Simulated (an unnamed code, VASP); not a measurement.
# ZnC2O4: VASP beside the unnamed code

Aim: how closely do two programs agree when they are given the same cell, functional and k mesh? The cell is taken from a series of runs on this material, whose earlier steps may have relaxed or scaled it; both programs get it as it stands.

Program: the unnamed code. Level of theory: plane waves, with VASP 6.6.1 beside it; single point at PBEsol. Results are calculated unless marked as measured.

### Step 1. The structure

It takes space group P2_1/c (No. 14, monoclinic). Conventional cell: a = 5.384 Å, b = 5.312 Å, c = 6.324 Å, α = 90.00°, β = 119.59°, γ = 90.00°. Zn has 6 O at 2.00 to 2.41 Å nearest. O has 2 C at 1.27 to 2.42 Å and 2 Zn at 2.16 to 2.41 Å nearest. Nearest to O lie 1 C at 1.27 Å and 1 Zn at 2.00 Å. Nearest to C lie 2 O at 1.27 Å and 1 C at 1.55 Å. Farther neighbours and most contacts between anions are not listed.

### Step 2. The unnamed code: single point, PBEsol

The unnamed code runs on its default PAW (the set named soft_2) files.

With cell and atoms fixed, the geometry can't cause a difference; cores, projectors, grids and the points listed under the comparison can.

input.yaml reads:

```yaml
crystal:
  lattice:
    - [5.384379, 0.0, 0.0]
    - [0.0, 5.311731, 0.0]
    - [-3.122305, 0.0, 5.49895]
  atoms:
    - { symbol: Zn, position: [0.0, 0.5, 0.5] }
    - { symbol: Zn, position: [0.0, 0.0, 0.0] }
    - { symbol: O, position: [0.798784, 0.195416, 0.175825] }
    - { symbol: O, position: [0.361044, 0.199144, 0.13925] }
    - { symbol: O, position: [0.798784, 0.304584, 0.675825] }
    - { symbol: O, position: [0.201216, 0.695416, 0.324175] }
    - { symbol: O, position: [0.638956, 0.699144, 0.36075] }
    - { symbol: O, position: [0.201216, 0.804584, 0.824175] }
    - { symbol: O, position: [0.638956, 0.800856, 0.86075] }
    - { symbol: O, position: [0.361044, 0.300856, 0.63925] }
    - { symbol: C, position: [0.454362, 0.887621, 0.909982] }
    - { symbol: C, position: [0.545638, 0.387621, 0.590018] }
    - { symbol: C, position: [0.454362, 0.612379, 0.409982] }
    - { symbol: C, position: [0.545638, 0.112379, 0.090018] }
kpoints:
  mp_grid: { grid: [4, 3, 3] }
scf:
  occupations: { method: fermi_dirac, width: 0.02 }
hamiltonian:
  xc: pbesol
output:
  forces: true
  stress: true
  efg: { quadrupole_moments_barn: { Zn: 0.122, O: -0.02558 } }
```

Started as:

```console
$ dft run input.yaml --threads 4 --pin off --max-ram 8192MiB --backend cpu --events-out ev --progress --plain --runs-dir out
```

Numbers of over 12 decimals in the logs are rounded to 6 here.

Output:

```text
Engine: dft, x86_64-unknown-linux-gnu
Pseudopotentials: kind: paw
Pseudopotential: Zn, paw, valence charge 12, recommended cutoff 420 eV (normal), Zn.paw
Pseudopotential: O, paw, valence charge 6, recommended cutoff 420 eV (normal), O.paw
Pseudopotential: C, paw, valence charge 4, recommended cutoff 420 eV (normal), C.paw
Functional definition: PBEsol
  exchange = pbesol_x
  correlation = pbesol_c
Crystal: 14 atoms, lattice volume = 157.272 Å³
Basis set: ecut = 420 eV, 3069 PW (Γ), exchange–correlation on 72×72×90 points (8 copies of the dense FFT grid, shifted against one another)
Bands: 58, of which v1, the nominal top of the filled ones, is band 44 counted from 1 (43 counted from 0)
Symmetry: 4 space group operations
Space group: P21/c (ITA 14), of the structure as read, at distance tolerance 5.4e-5 Å
k-points: 14 of 36
Non-local potential: Zn, projectors of the file, l = 0: 2, l = 1: 2, l = 2: 3, l = 3: 1
Non-local potential: O, projectors of the file, l = 0: 2, l = 1: 2, l = 2: 1
Non-local potential: C, projectors of the file, l = 0: 2, l = 1: 2, l = 2: 1
PAW form: soft (Blöchl's): semilocal exchange-correlation on the pseudo side does not see the compensation charge
PAW frozen core: Zn, regenerated for the run's functional, and the local potential with it (the file was generated under x = pbe(κ = 0.804, μ = 0.219515), c = pbe(β = 0.066725))
PAW frozen core: O, regenerated for the run's functional, and the local potential with it (the file was generated under x = pbe(κ = 0.804, μ = 0.219515), c = pbe(β = 0.066725))
PAW frozen core: C, regenerated for the run's functional, and the local potential with it (the file was generated under x = pbe(κ = 0.804, μ = 0.219515), c = pbe(β = 0.066725))
PAW one-centre angular grid: Zn, 590 points (default); XC on 64 Gauss nodes
PAW one-centre angular grid: O, 110 points (default); XC on 64 Gauss nodes
PAW one-centre angular grid: C, 110 points (default); XC on 64 Gauss nodes
Initial density: superposition of atomic densities (neutral atoms: chi_scale 0, normalization atom), corrected by the library's trained network
Initial wavefunctions: pseudopotential atomic-orbital guess
Functional: x = pbesol(κ = 0.804, μ = 0.123457), c = pbesol(β = 0.046)
SCF iter   1: F=—  HF=-12032.822306 eV  |F-HF|=—  |Δ(HF+E_count)|=         —  Δρ=1.17e-2  dr2=1.60e-1  ethr=1.77e-3  ⟨swp⟩=6.1  Hψ=3421  notcnv=0  defer=18
preconditioner: auto → Resta (q_TF=auto, 2.477 Å⁻¹)  ε∞=4.3  [insulator: Δε(μ)=3.208 eV  Ē_g=15.289 eV  σ=0.020 eV  W_gap=1.00  n_scr=38 (ndim 8)  ℏωp=27.8 eV  f_vac=0.140  D(μ)=0.00/eV (n_scr^D=0)  ε∞_Penn≈4.3]
SCF iter   2: F=—  HF=-12032.781265 eV  |F-HF|=—  |Δ(HF+E_count)|=   4.10e-2  Δρ=3.00e-3  dr2=1.10e-2  ethr=1.82e-4  ⟨swp⟩=2.0  Hψ=1532  notcnv=0  defer=105
SCF iter   3: F=—  HF=-12032.780456 eV  |F-HF|=—  |Δ(HF+E_count)|=   8.09e-4  Δρ=1.22e-3  dr2=2.17e-3  ethr=1.25e-5  ⟨swp⟩=2.0  Hψ=1413  notcnv=0  defer=35
automatic band count: iteration 3 solves 53 bands in place of 58: the levels show a gap, and the empty bands left out lie too high to hold charge; the band table lists the bands solved (type scf.n_extra_bands for more)
SCF iter   4: F=—  HF=-12032.780716 eV  |F-HF|=—  |Δ(HF+E_count)|=   2.61e-4  Δρ=5.84e-4  dr2=3.39e-4  ethr=2.46e-6  ⟨swp⟩=2.0  Hψ=1181  notcnv=0  defer=35
SCF iter   5: F=—  HF=-12032.780758 eV  |F-HF|=—  |Δ(HF+E_count)|=   4.15e-5  Δρ=1.92e-4  dr2=4.92e-5  ethr=3.86e-7  ⟨swp⟩=2.0  Hψ=1197  notcnv=0  defer=35
SCF iter   6: F=—  HF=-12032.780689 eV  |F-HF|=—  |Δ(HF+E_count)|=   6.87e-5  Δρ=4.99e-5  dr2=4.55e-6  ethr=5.59e-8  ⟨swp⟩=2.0  Hψ=1149  notcnv=0  defer=35
SCF iter   7: F=—  HF=-12032.780697 eV  |F-HF|=—  |Δ(HF+E_count)|=   7.77e-6  Δρ=3.98e-5  dr2=1.53e-6  ethr=5.17e-9  ⟨swp⟩=2.0  Hψ=1191  notcnv=0  defer=35
SCF iter   8: F=—  HF=-12032.780697 eV  |F-HF|=—  |Δ(HF+E_count)|=   1.99e-7  Δρ=6.95e-6  dr2=1.20e-7  ethr=1.74e-9  ⟨swp⟩=2.0  Hψ=1181  notcnv=0  defer=35
SCF iter   9: F=-12032.780697 eV  HF=-12032.780697 eV  |F-HF|=1.65e-8  |Δ(HF+E_count)|=   1.72e-7  Δρ=2.51e-6  dr2=1.27e-8  ethr=1.14e-10  ⟨swp⟩=4.0  Hψ=2526  notcnv=0
SCF 1 converged in 9 iterations: F = -12032.780697 eV  dr2 = 1.27e-8
  greatest PAW one-centre occupation: 0.994 electrons in one spin orbital (limit 2), on the Zn atom at site 1 (counted from 0), in its partial waves of l = 2
SCF converged after 9 iterations
Free energy (F): -12032.780697 eV
Harris-Foulkes:  -12032.780697 eV  (|F-HF|=1.65e-8)
Internal energy: -12032.780697 eV  (E = F + TS)
E sigma→0 (E₀):  -12032.780697 eV
Fermi energy:    5.155538 eV
--- Per-component energies (eV) ---
  E_band       = -333.472475
  E_kinetic    = 2009.576239
  E_local      = -7959.759190  (includes V_loc(G=0)·N_el)
  E_nonlocal   = 1742.684411
  E_hartree    = 3037.314921
  E_xc         = -1030.162988
  E_vxc        = -1070.548539  (∫ρ·V_xc dr)
  E_paw        = -5197.115571  (= ΣΔE_a)
  E_vpaw       = -1130.076106  (= ΣTr[D̂ρ^β])
  E_aug_tail   = 0.018899  (compensation charges beyond the density's cutoff)
  E_ewald      = -4637.298834
  E_core_change = 1.961415  (= ΣΔE_core)
  E_smearing   = -0.000000  (= −TS)
  E_closure    = -0.000000  (closes the sum)
  Σ components = -12032.780697   (vs F -12032.780697, Δ=0.00e0)
--- Forces (eV/Å), atoms counted from 1 ---
  atom   1  Zn    -0.00000000     0.00000000     0.00000000
  atom   2  Zn    -0.00000000    -0.00000000     0.00000000
  atom   3  O     -0.31956553    -0.21137201    -0.19456779
  atom   4  O      0.24809248    -0.29799728    -0.15756284
  atom   5  O     -0.31956553     0.21137201    -0.19456779
  atom   6  O      0.31956553    -0.21137201     0.19456779
  atom   7  O     -0.24809248    -0.29799728     0.15756284
  atom   8  O      0.31956553     0.21137201     0.19456779
  atom   9  O     -0.24809248     0.29799728     0.15756284
  atom  10  O      0.24809248     0.29799728    -0.15756284
  atom  11  C      0.03666598    -0.21230346    -0.19111279
  atom  12  C     -0.03666598    -0.21230346     0.19111279
  atom  13  C      0.03666598     0.21230346    -0.19111279
  atom  14  C     -0.03666598     0.21230346     0.19111279
  max |Σ_I F_I| component: 5.55e-17 eV/Å
--- Stress (GPa, compression-positive) ---
       -8.231948       0.000000      -0.461016
        0.000000      -3.631197       0.000000
       -0.461015       0.000000      -3.373434
  P = ⅓ Tr σ = -5.0789 GPa (-50.789 kbar)
--- PAW observables at the nuclei: V_zz in 10²¹ V/m², potentials from the cell's mean, atoms counted from 1 ---
  atom   1  Zn V_zz =    -8.523371   η = 0.9589   by run symmetry: allowed   C_q = -25.1435 MHz
            electrostatic potential = -3939.960753 V   contact ρ = none
  atom   2  Zn V_zz =    -8.523371   η = 0.9589   by run symmetry: allowed   C_q = -25.1435 MHz
            electrostatic potential = -3939.960753 V   contact ρ = none
  atom   3  O  V_zz =    +8.836998   η = 0.8414   by run symmetry: allowed   C_q = -5.4659 MHz
            electrostatic potential = -618.292067 V   contact ρ = none
  atom   4  O  V_zz =    +9.157480   η = 0.9520   by run symmetry: allowed   C_q = -5.6641 MHz
            electrostatic potential = -618.368520 V   contact ρ = none
  atom   5  O  V_zz =    +8.836998   η = 0.8414   by run symmetry: allowed   C_q = -5.4659 MHz
            electrostatic potential = -618.292067 V   contact ρ = none
  atom   6  O  V_zz =    +8.836998   η = 0.8414   by run symmetry: allowed   C_q = -5.4659 MHz
            electrostatic potential = -618.292067 V   contact ρ = none
  atom   7  O  V_zz =    +9.157480   η = 0.9520   by run symmetry: allowed   C_q = -5.6641 MHz
            electrostatic potential = -618.368520 V   contact ρ = none
  atom   8  O  V_zz =    +8.836998   η = 0.8414   by run symmetry: allowed   C_q = -5.4659 MHz
            electrostatic potential = -618.292067 V   contact ρ = none
  atom   9  O  V_zz =    +9.157480   η = 0.9520   by run symmetry: allowed   C_q = -5.6641 MHz
            electrostatic potential = -618.368520 V   contact ρ = none
  atom  10  O  V_zz =    +9.157480   η = 0.9520   by run symmetry: allowed   C_q = -5.6641 MHz
            electrostatic potential = -618.368520 V   contact ρ = none
  atom  11  C  V_zz =    +3.354699   η = 0.4140   by run symmetry: allowed
            electrostatic potential = -408.630453 V   contact ρ = none
  atom  12  C  V_zz =    +3.354699   η = 0.4140   by run symmetry: allowed
            electrostatic potential = -408.630453 V   contact ρ = none
  atom  13  C  V_zz =    +3.354699   η = 0.4140   by run symmetry: allowed
            electrostatic potential = -408.630453 V   contact ρ = none
  atom  14  C  V_zz =    +3.354699   η = 0.4140   by run symmetry: allowed
            electrostatic potential = -408.630453 V   contact ρ = none
```

It took 3 s on 4 threads of Intel Xeon Platinum 8375C at 2.90GHz (Ice Lake), shared host; peak memory 0.67 GiB.

The column dr2 measures how far the density is from self-consistency, as an energy; F and HF (Harris–Foulkes) agree once it is small.

The run ends at a pressure of -5.08 GPa, with forces up to 0.43 eV/Å.

(Continued in part 2 of 2.)

[Lines on the potential files, build, host, timing and source positions are cut from VASP's logs without a mark.]

[Logs are printed without paths, hosts, clocks, repeated set-up lines and the standing remarks that a program may print on its own settings, such as how far it seeks lower states.]

[Hosts, paths, dates, database ids (printed as entryN), source tags and the programs' standing remarks are cut or masked in the printed files.]
